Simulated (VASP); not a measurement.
# BiRh (P6_3/mmc) in VASP: relaxation of cell and atoms with PBEsol

Aim: the relaxation of cell and atoms of BiRh with PBEsol.

Everything below comes from runs of VASP 6.6.1. Logs are shortened: lines on timing, memory, paths and dates and some standing lists are left out, and cuts for length are marked.

### 1 The cell of the first run

It takes space group P6_3/mmc (No. 194, hexagonal). Conventional cell: a = 4.094 Å, b = 4.094 Å, c = 5.663 Å, α = 90.00°, β = 90.00°, γ = 120.00°. Within 3.7 Å of Bi (site symmetry -6m2) lie 6 Rh at 2.76 Å and 6 Bi at 3.69 Å. Rh (site symmetry -3m) has 6 Bi at 2.76 Å and 2 Rh at 2.83 Å within 3.6 Å.

### 2 Relaxation of cell and atoms, PBEsol

INCAR

```
SYSTEM = BiRh
PREC = Accurate
ENCUT = 500
EDIFF = 1E-7
ISMEAR = 0
SIGMA = 0.1
LREAL = .False.
LASPH = .True.
NELM = 120
ALGO = Normal
ISIF = 3
LWAVE = .False.
LCHARG = .False.
GGA = PS
IBRION = 2
NSW = 100
EDIFFG = -0.005
GGA_COMPAT = .False.
NELMIN = 4
```

KPOINTS

```
Automatic mesh
0
Gamma
  12 12 8
  0 0 0
```

POSCAR

```
BiRh
1.0
    4.0940000000      0.0000000000      0.0000000000
   -2.0470000000      3.5455080031      0.0000000000
    0.0000000000      0.0000000000      5.6630000000
Bi Rh
2 2
Direct
    0.3333333333      0.6666666667      0.2500000000
    0.6666666667      0.3333333333      0.7500000000
    0.0000000000      0.0000000000      0.0000000000
    0.0000000000      0.0000000000      0.5000000000
```

Potentials or basis: VASP PAW PBE potentials, release 64 (Bi_d, Rh_pv).

Run with:

```console
$ cat potpaw_PBE.64/Bi_d/POTCAR potpaw_PBE.64/Rh_pv/POTCAR > POTCAR
$ mpirun -np 1 vasp_std > vasp.out
```

OUTCAR:

```text
SYSTEM = BiRh
   PREC = Accurate
   ENCUT = 500
   EDIFF = 1E-7
   ISMEAR = 0
   LREAL = .False.
   LASPH = .True.
   NELM = 120
   ISIF = 3
   GGA = PS
   IBRION = 2
   NSW = 100
   EDIFFG = -0.005
   NELMIN = 4

 ion  position               nearest neighbor table
   1  0.333  0.667  0.250-   3 2.76   4 2.76   3 2.76   4 2.76   3 2.76   4 2.76   2 3.69   2 3.69
                             2 3.69   2 3.69   2 3.69   2 3.69
   2  0.667  0.333  0.750-   3 2.76   4 2.76   3 2.76   4 2.76   3 2.76   4 2.76   1 3.69   1 3.69
                             1 3.69   1 3.69   1 3.69   1 3.69
   3  0.000  0.000  0.000-   1 2.76   2 2.76   2 2.76   1 2.76   2 2.76   1 2.76   4 2.83   4 2.83

   4  0.000  0.000  0.500-   1 2.76   2 2.76   2 2.76   1 2.76   2 2.76   1 2.76   3 2.83   3 2.83

  LATTYP: Found a hexagonal cell.
 ALAT       =     4.0940000000
 C/A-ratio  =     1.3832437714

  Lattice vectors:

 A1 = (   4.0940000000,   0.0000000000,   0.0000000000)
 A2 = (  -2.0470000000,   3.5455080031,   0.0000000000)
 A3 = (   0.0000000000,   0.0000000000,   5.6630000000)

Analysis of symmetry for initial positions (statically):
=====================================================================
 Subroutine PRICEL returns:
 Original cell was already a primitive cell.

 Routine SETGRP: Setting up the symmetry group for a
 hexagonal supercell.

 Subroutine GETGRP returns: Found 24 space group operations
 (whereof 12 operations were pure point group operations)
 out of a pool of 24 trial point group operations.

The static configuration has the point symmetry D_3d.
 The point group associated with its full space group is D_6h.

Analysis of symmetry for dynamics (positions and initial velocities):
=====================================================================
 Subroutine PRICEL returns:
 Original cell was already a primitive cell.

 Routine SETGRP: Setting up the symmetry group for a
 hexagonal supercell.

 Subroutine GETGRP returns: Found 24 space group operations
 (whereof 12 operations were pure point group operations)
 out of a pool of 24 trial point group operations.

The dynamic configuration has the point symmetry D_3d.
 The point group associated with its full space group is D_6h.

 Subroutine INISYM returns: Found 24 space group operations
 (whereof 12 operations are pure point group operations),
 and found     1 'primitive' translations

----------------------------------------------------------------------------------------

                                     Primitive cell

  volume of cell :      82.2002

  direct lattice vectors                    reciprocal lattice vectors
     4.094000000  0.000000000  0.000000000     0.244259893  0.141023515  0.000000000
    -2.047000000  3.545508003  0.000000000     0.000000000  0.282047029  0.000000000
     0.000000000  0.000000000  5.663000000     0.000000000  0.000000000  0.176584849

  length of vectors
     4.094000000  4.094000000  5.663000000     0.282047029  0.282047029  0.176584849

  position of ions in fractional coordinates (direct lattice)
     0.333333333  0.666666667  0.250000000
     0.666666667  0.333333333  0.750000000
     0.000000000  0.000000000  0.000000000
     0.000000000  0.000000000  0.500000000

  ion indices of the primitive-cell ions
   primitive index   ion index
                 1           1
                 2           2
                 3           3
                 4           4

----------------------------------------------------------------------------------------

 KPOINTS: Automatic mesh

Automatic generation of k-mesh.
 Grid dimensions read from file:
 generate k-points for:   12   12    8

 Generating k-lattice:

  Cartesian coordinates                     Fractional coordinates (reciprocal lattice)
     0.020354991  0.011751960  0.000000000     0.083333333 -0.000000000  0.000000000
     0.000000000  0.023503919  0.000000000     0.000000000  0.083333333  0.000000000
     0.000000000  0.000000000  0.022073106     0.000000000  0.000000000  0.125000000

  Length of vectors
     0.023503919  0.023503919  0.022073106

  Shift w.r.t. Gamma in fractional coordinates (k-lattice)
     0.000000000  0.000000000  0.000000000

 Subroutine IBZKPT returns following result:
 ===========================================

 Found     95 irreducible k-points:

 Following reciprocal coordinates:
            Coordinates               Weight
  0.000000  0.000000  0.000000      1.000000
  0.083333 -0.000000  0.000000      6.000000
  0.166667 -0.000000  0.000000      6.000000
  0.250000 -0.000000  0.000000      6.000000
  0.333333  0.000000  0.000000      6.000000
  0.416667 -0.000000  0.000000      6.000000
[... 16 lines left out ...]
  0.250000 -0.000000  0.125000     12.000000
  0.333333  0.000000  0.125000     12.000000
 [... further k-points ...]
   k-points           NKPTS =     95   k-points in BZ     NKDIM =     95   number of bands    NBANDS=     36
   number of dos      NEDOS =    301   number of ions     NIONS =      4
   total plane-waves  NPLWV =  37800
   dimension x,y,z NGX =    30 NGY =   30 NGZ =   42
   dimension x,y,z NGXF=    60 NGYF=   60 NGZF=   84
   ions per type =               2   2
   NGX,Y,Z   is equivalent  to a cutoff of  12.18, 12.18, 12.33 a.u.
   NGXF,Y,Z  is equivalent  to a cutoff of  24.36, 24.36, 24.66 a.u.
 SYSTEM =  BiRh
   PREC   = accura    normal or accurate (medium, high low for compatibility)
   ISTART =      0    job   : 0-new  1-cont  2-samecut
   ICHARG =      2    charge: 1-file 2-atom 10-const
   ISPIN  =      1    spin polarized calculation?
   LNONCOLLINEAR =      F non collinear calculations
   LSORBIT =      F    spin-orbit coupling
   LASPH  =      T    aspherical Exc in radial PAW
   ENCUT  =  500.0 eV  36.75 Ry    6.06 a.u.   7.46  7.46 10.32*2*pi/ulx,y,z
   NELM   =    120;   NELMIN=  4; NELMDL= -5     # of ELM steps
   EDIFF  = 0.1E-06   stopping-criterion for ELM
   LREAL  =      F    real-space projection
   EDIFFG = -.5E-02   stopping-criterion for IOM
   NSW    =    100    number of steps for IOM
   IBRION =      2    ionic relax: 0-MD 1-quasi-New 2-CG
   NFREE  =      1    steps in history (QN), initial steepest desc. (CG)
   ISIF   =      3    stress and relaxation
   ISYM   =      2    0-nonsym 1-usesym 2-fastsym
   POTIM  = 0.5000    time-step for ionic-motion
   TEBEG  =    0.0;   TEEND  =   0.0 temperature during run
   PSTRESS=    0.0 pullay stress
   NELECT =      60.0000    total number of electrons
   NUPDOWN=      -1.0000    fix difference up-down
   EMIN   =  10.00;   EMAX   =-10.00  energy-range for DOS
   EFERMI =   0.00;   METHOD = LEGACY
   ISMEAR =     0;   SIGMA  =   0.10  broadening in eV -4-tet -1-fermi 0-gaus
   EFERMI_NEDOS =   21; number of points for ismear=-14 and -15
   IALGO  =     38    algorithm
   IMIX   =      4    mixing-type and parameters
     AMIX     =   0.40;   BMIX     =  1.00
     AMIX_MAG =   1.60;   BMIX_MAG =  1.00
  volume/ion in A,a.u.               =      20.55       138.68
  Fermi-wavevector in a.u.,A,eV,Ry     =   1.474012  2.785478 29.561525  2.172711
  Thomas-Fermi vector in A             =   2.588835
   LORBIT       =      0    0 simple, 1 ext, 2 COOP (PROOUT), +10 PAW based schemes
   GGA     = PS    functional components
   LHFCALC =     F    Hartree Fock is set to
   AEXX    =    0.0000 exact exchange contribution
   IVDW    =     0    specifies the selected vdW correction
   LEPSILON=     F    determine dielectric tensor
   LRPA    =     F    only Hartree local field effects (RPA)
 conjugate gradient relaxation of ions
 non-spin polarized calculation
 Gauss-broadening in eV      SIGMA  =   0.10
  energy-cutoff  :      500.00
  volume of cell :       82.20
 maximum number of plane-waves:      2109
 NGX is ok and might be reduce to    30
   NGX = 15   NGY = 15   NGZ = 21

--------------------------------------- Ionic step        1  -------------------------------------------

 number of electron      60.0000006 magnetization

 Free energy of the ion-electron system (eV)
  ---------------------------------------------------
  ext. energy  EPLUGINS =         0.00000000
  ---------------------------------------------------
  free energy    TOTEN  =       -25.53329015 eV

  energy without entropy =      -25.52180387  energy(sigma->0) =      -25.52754701

------------------------ aborting loop because EDIFF is reached ----------------------------------------

  FORCE on cell =-STRESS in cart. coord.  units (eV):
  Direction    XX          YY          ZZ          XY          YZ          ZX
  --------------------------------------------------------------------------------------
  -------------------------------------------------------------------------------------
  Total        0.4441125      0.4441125     -0.0975903      0.0000000      0.0000000     -0.0000000
  in kB        8.6562683      8.6562683     -1.9021477      0.0000000      0.0000000     -0.0000000
  external PRESSURE =       5.1367963 kB  Pullay stress =       0.0000000 kB

 VOLUME and BASIS-vectors are now :
 -----------------------------------------------------------------------------
  energy-cutoff  :      500.00
  volume of cell :       82.20
      direct lattice vectors                 reciprocal lattice vectors
     4.094000000  0.000000000  0.000000000     0.244259893  0.141023515  0.000000000
    -2.047000000  3.545508003  0.000000000     0.000000000  0.282047029  0.000000000
     0.000000000  0.000000000  5.663000000     0.000000000  0.000000000  0.176584849
[... 115 lines left out ...]
 POSITION                                       TOTAL-FORCE (eV/Angst)
 -----------------------------------------------------------------------------------
     -0.00000      2.37461      1.40853        -0.000000      0.000000     -0.000000
      2.05647      1.18730      4.22560         0.000000     -0.000000      0.000000
      0.00000      0.00000      0.00000        -0.000000      0.000000     -0.000000
      0.00000      0.00000      2.81707        -0.000000      0.000000     -0.000000
 -----------------------------------------------------------------------------------
    total drift:                               -0.000000      0.000000      0.000000

  FREE ENERGIE OF THE ION-ELECTRON SYSTEM (eV)
  ---------------------------------------------------
  free  energy   TOTEN  =       -25.5355396630 eV

  energy  without entropy=      -25.5240397459  energy(sigma->0) =      -25.52978970

--------------------------------------- Ionic step        5  -------------------------------------------

 number of electron      60.0000012 magnetization

 Free energy of the ion-electron system (eV)
  ---------------------------------------------------
  ext. energy  EPLUGINS =         0.00000000
  ---------------------------------------------------
  free energy    TOTEN  =       -25.53554288 eV

  energy without entropy =      -25.52403673  energy(sigma->0) =      -25.52978981

 E-fermi :   9.7699     XC(G=0): -12.0046

 val. band max:        9.7686637261   @ k =   0.2500   0.2500   0.1250
 cond. band min:       9.7801630367   @ k =   0.2500  -0.0000   0.5000
 fundamental gap:      0.0114993106
 Fermi energy:         9.7698707078

 k-point     1 :       0.0000    0.0000    0.0000
  band No.  band energies     occupation
      1     -36.3490      2.00000
      2     -36.1457      2.00000
      3     -36.1457      2.00000
      4     -36.1195      2.00000
      5     -36.1195      2.00000
      6     -36.0940      2.00000
[... 925 lines left out ...]
     35      14.5715      0.00000
     36      15.4659      0.00000

 [... further k-points ...]

------------------------ aborting loop because EDIFF is reached ----------------------------------------

  FORCE on cell =-STRESS in cart. coord.  units (eV):
  Direction    XX          YY          ZZ          XY          YZ          ZX
  --------------------------------------------------------------------------------------
  -------------------------------------------------------------------------------------
  Total        0.0001456      0.0001456      0.0007880      0.0000000      0.0000000      0.0000000
  in kB        0.0028267      0.0028267      0.0152931      0.0000000      0.0000000      0.0000000
  external PRESSURE =       0.0069822 kB  Pullay stress =       0.0000000 kB

 VOLUME and BASIS-vectors are now :
 -----------------------------------------------------------------------------
  energy-cutoff  :      500.00
  volume of cell :       82.55
      direct lattice vectors                 reciprocal lattice vectors
     4.112623025 -0.000000000 -0.000000000     0.243153820  0.140384924 -0.000000000
    -2.056311512  3.561636016 -0.000000000    -0.000000000  0.280769847 -0.000000000
     0.000000000  0.000000000  5.635780127     0.000000000  0.000000000  0.177437724

 POSITION                                       TOTAL-FORCE (eV/Angst)
 -----------------------------------------------------------------------------------
     -0.00000      2.37442      1.40895        -0.000000     -0.000000     -0.000000
      2.05631      1.18721      4.22684        -0.000000      0.000000      0.000000
      0.00000      0.00000      0.00000         0.000000      0.000000     -0.000000
      0.00000      0.00000      2.81789         0.000000     -0.000000     -0.000000
 -----------------------------------------------------------------------------------
    total drift:                               -0.000000      0.000000      0.000000

  FREE ENERGIE OF THE ION-ELECTRON SYSTEM (eV)
  ---------------------------------------------------
  free  energy   TOTEN  =       -25.5355428844 eV

  energy  without entropy=      -25.5240367307  energy(sigma->0) =      -25.52978981

 reached required accuracy - stopping structural energy minimisation
```

It took 27 min on 1 thread of Intel Xeon 8259CL, shared host; peak memory 0.32 GiB.

Results:

```
Free energy                           : -25.5355 eV
Relaxed volume                        : 20.64 Å³/atom
Relaxed cell                          : a = 4.113 Å, b = 4.113 Å, c = 5.636 Å, α = 90.00°, β = 90.00°, γ = 120.00°
Space group after relaxing (to 0.1 Å) : P6_3/mmc (No. 194)
Energy gained by relaxing             : 0.6 meV/atom
Ionic steps                           : 5
Pressure after relaxing               : 0.0 GPa
Band gap on the k mesh                : zero (bands 30 and 31 overlap by 2.43 eV)
```

The path:
```tsv
step	energy change (eV)	largest force (eV/Å)	pressure (GPa)	volume (Å³)
1	0.0000	0.0000	0.51	82.20
2	-0.0011	0.0000	-0.71	82.99
3	-0.0016	0.0000	-0.28	82.71
4	-0.0022	0.0000	0.02	82.54
5	-0.0023	0.0000	0.00	82.55
```

Final structure:
```cif
data_structure
_symmetry_space_group_name_H-M 'P 1'
_symmetry_Int_Tables_number 1
_cell_length_a 4.1126
_cell_length_b 4.1126
_cell_length_c 5.6358
_cell_angle_alpha 90.000
_cell_angle_beta 90.000
_cell_angle_gamma 120.000
_cell_volume 82.55
loop_
_atom_site_label
_atom_site_type_symbol
_atom_site_fract_x
_atom_site_fract_y
_atom_site_fract_z
_atom_site_occupancy
Bi1 Bi 0.33333 0.66667 0.25000 1
Bi2 Bi 0.66667 0.33333 0.75000 1
Rh1 Rh 0.00000 0.00000 0.00000 1
Rh2 Rh 0.00000 0.00000 0.50000 1
```

Caveat: the PAW data sets were made with another functional, which shifts forces and pressure a little; spin-orbit coupling is left out, which moves the levels of the heavy elements. Zero-point motion and thermal expansion aren't in these numbers.
